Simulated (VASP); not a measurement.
**GdN (rock salt): computed properties**

Calculation: PBE GGA, VASP's PBE PAW potentials (set 64) (plane waves; VASP).

| Property | Result |
|---|---|
| space group | Fm-3m (225) |
| cell | a = b = c = 4.9800 Å, α = β = γ = 90.00° |
| volume per atom | 15.44 Å^3/atom |
| band gap (over mesh and band path) | none (metal, semimetal or under 0.01 eV) |
| Hill bulk modulus | 156 GPa |
| Hill shear modulus | 116 GPa |
| Poisson's ratio | 0.203 |
| band gap with spin-orbit coupling | none (metallic) |
| density | 9.21 g/cm³ |
| C11 | 316 GPa |
| C12 | 76.2 GPa |
| C44 | 113 GPa |

```
CELL_PARAMETERS angstrom
      0.00000     2.49000     2.49000
      2.49000     0.00000     2.49000
      2.49000     2.49000     0.00000
ATOMIC_POSITIONS crystal
  Gd 0.00000 0.00000 0.00000
  N  0.50000 0.50000 0.50000
```

Measured: a 4.974 Å, as given by F. Natali et al., Progress in Materials Science (2013), arXiv:1208.2410. The a of 4.9800 Å in the table was set, not computed, so its closeness to the measured value is no test of PBE. The 4f electrons are frozen in the core of the lanthanide potential, so 4f levels, which can set the real gap, and their magnetism are missing. Finite-difference elastic constants of metals are sensitive to mesh and smearing; shear constants can be off by tens of GPa.

The compound is GdN in the rock salt structure. The cell was not relaxed at this level. In this run the optical phonons at Γ come out imaginary (about 60i cm⁻¹), so the structure is held by symmetry here and the results belong to that ideal structure; this is no evidence that real GdN distorts.
